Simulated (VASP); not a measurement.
# Settings for BP: energy along a vibration (SMASS = -2)

BP, F-43m (no. 216), atoms displaced along the mode, 2 atoms in the cell. PBE, energy along a line of displacements; PAW potentials P, B (PBE set). VASP 6.6.1.

Wanted: harmonic frequency within 1 %.

Space group without the displacement: F-43m (no. 216); Mode: optical mode at Gamma along x.

POSCAR:
```
BP
1.0
    0.0000000000      2.2690000000      2.2690000000
    2.2690000000      0.0000000000      2.2690000000
    2.2690000000      2.2690000000      0.0000000000
P B
1 1
Direct
    0.2545608275      0.2454391725      0.2454391725
   -0.0130680839      0.0130680839      0.0130680839

    0.0051742588   0.0000000000   0.0000000000
   -0.0148257412   0.0000000000   0.0000000000
```

The series start from k mesh: 6 × 6 × 6; Cutoff (eV): 420; Step along the mode (Å): 0.02; Extrapolation between steps (IWAVPR): 11. Each series keeps the choices made before it, and each single choice may use up half of a tolerance.

## k mesh

| k mesh | Harmonic frequency (THz) | Time (s) |
|---|---|---|
| 3 × 3 × 3 | 25.43 | 12 |
| 4 × 4 × 4 | 24.56 | 16 |
| 5 × 5 × 5 | 24.27 | 21 |
| 6 × 6 × 6 | 24.16 | 32 |
| 7 × 7 × 7 | 24.12 | 43 |
| 9 × 9 × 9 (reference) | 24.1 | 86 |

Chosen: 6 × 6 × 6, the loosest value from which every tighter one stays within half of the tolerance.

## Cutoff (eV)

| Cutoff (eV) | Harmonic frequency (THz) | Time (s) |
|---|---|---|
| 230 | 24.23 | 10 |
| 280 | 24.07 | 21 |
| 320 | 24.15 | 28 |
| 370 | 24.16 | 26 |
| 420 | 24.16 | 32 |
| 480 (reference) | 24.16 | 27 |

Chosen: 230.

## Extrapolation between steps (IWAVPR)

| Extrapolation between steps (IWAVPR) | Harmonic frequency (THz) | Time (s) |
|---|---|---|
| 11 | 24.23 | 10 |
| 12 | 24.23 | 8.8 |
| 0 | 24.23 | 12 |

Chosen: 11; no other choice that stays within half of the tolerance saves 30 % of the time.

## All choices together

| Input | Harmonic frequency (THz) | Time (s) |
|---|---|---|
| defaults on a coarse mesh (naive) | 24.36 | 2.8 |
| chosen settings | 24.23 | 10 |
| reference settings throughout | 24.1 | 78 |

The tolerance is met.

## The input

INCAR:
```
SYSTEM = BP
GGA      = PE             ! functional
PREC     = Accurate       ! precision mode
ENCUT    = 230            ! plane-wave cutoff, eV
EDIFF    = 1E-7           ! SCF threshold, eV
ALGO     = Normal         ! electronic algorithm
LREAL    = .False.        ! projectors in reciprocal space
LASPH    = .True.         ! aspherical terms in the spheres
ISMEAR   = 0              ! smearing method
SIGMA    = 0.03           ! smearing width, eV
ISYM     = 0            
LWAVE    = .False.        ! write WAVECAR
LCHARG   = .False.        ! write CHGCAR
IBRION   = 0              ! ionic algorithm
SMASS    = -2           
POTIM    = 1              ! step
NSW      = 9              ! ionic steps
NELMIN   = 4            
IWAVPR   = 11           
KPAR     = 2             
```

KPOINTS:
```
Automatic mesh
0
Gamma
  6 6 6
  0 0 0
```

Commands:
```
cat potpaw_PBE.64/P/POTCAR potpaw_PBE.64/B/POTCAR > POTCAR
mpirun -np 2 vasp_std > vasp.out
```

The chosen input took VASP 6.6.1 10 s on 2 cores (Intel Xeon Platinum 8259CL @ 2.50GHz (Skylake/Cascade Lake)), a shared host.

## An input that fails: SMASS left out, so the atoms move under their forces

It runs to its end, but against the unchanged starting input it is off by 20 % in the harmonic frequency.

Changes against the starting input:
```
- SMASS = -2
```
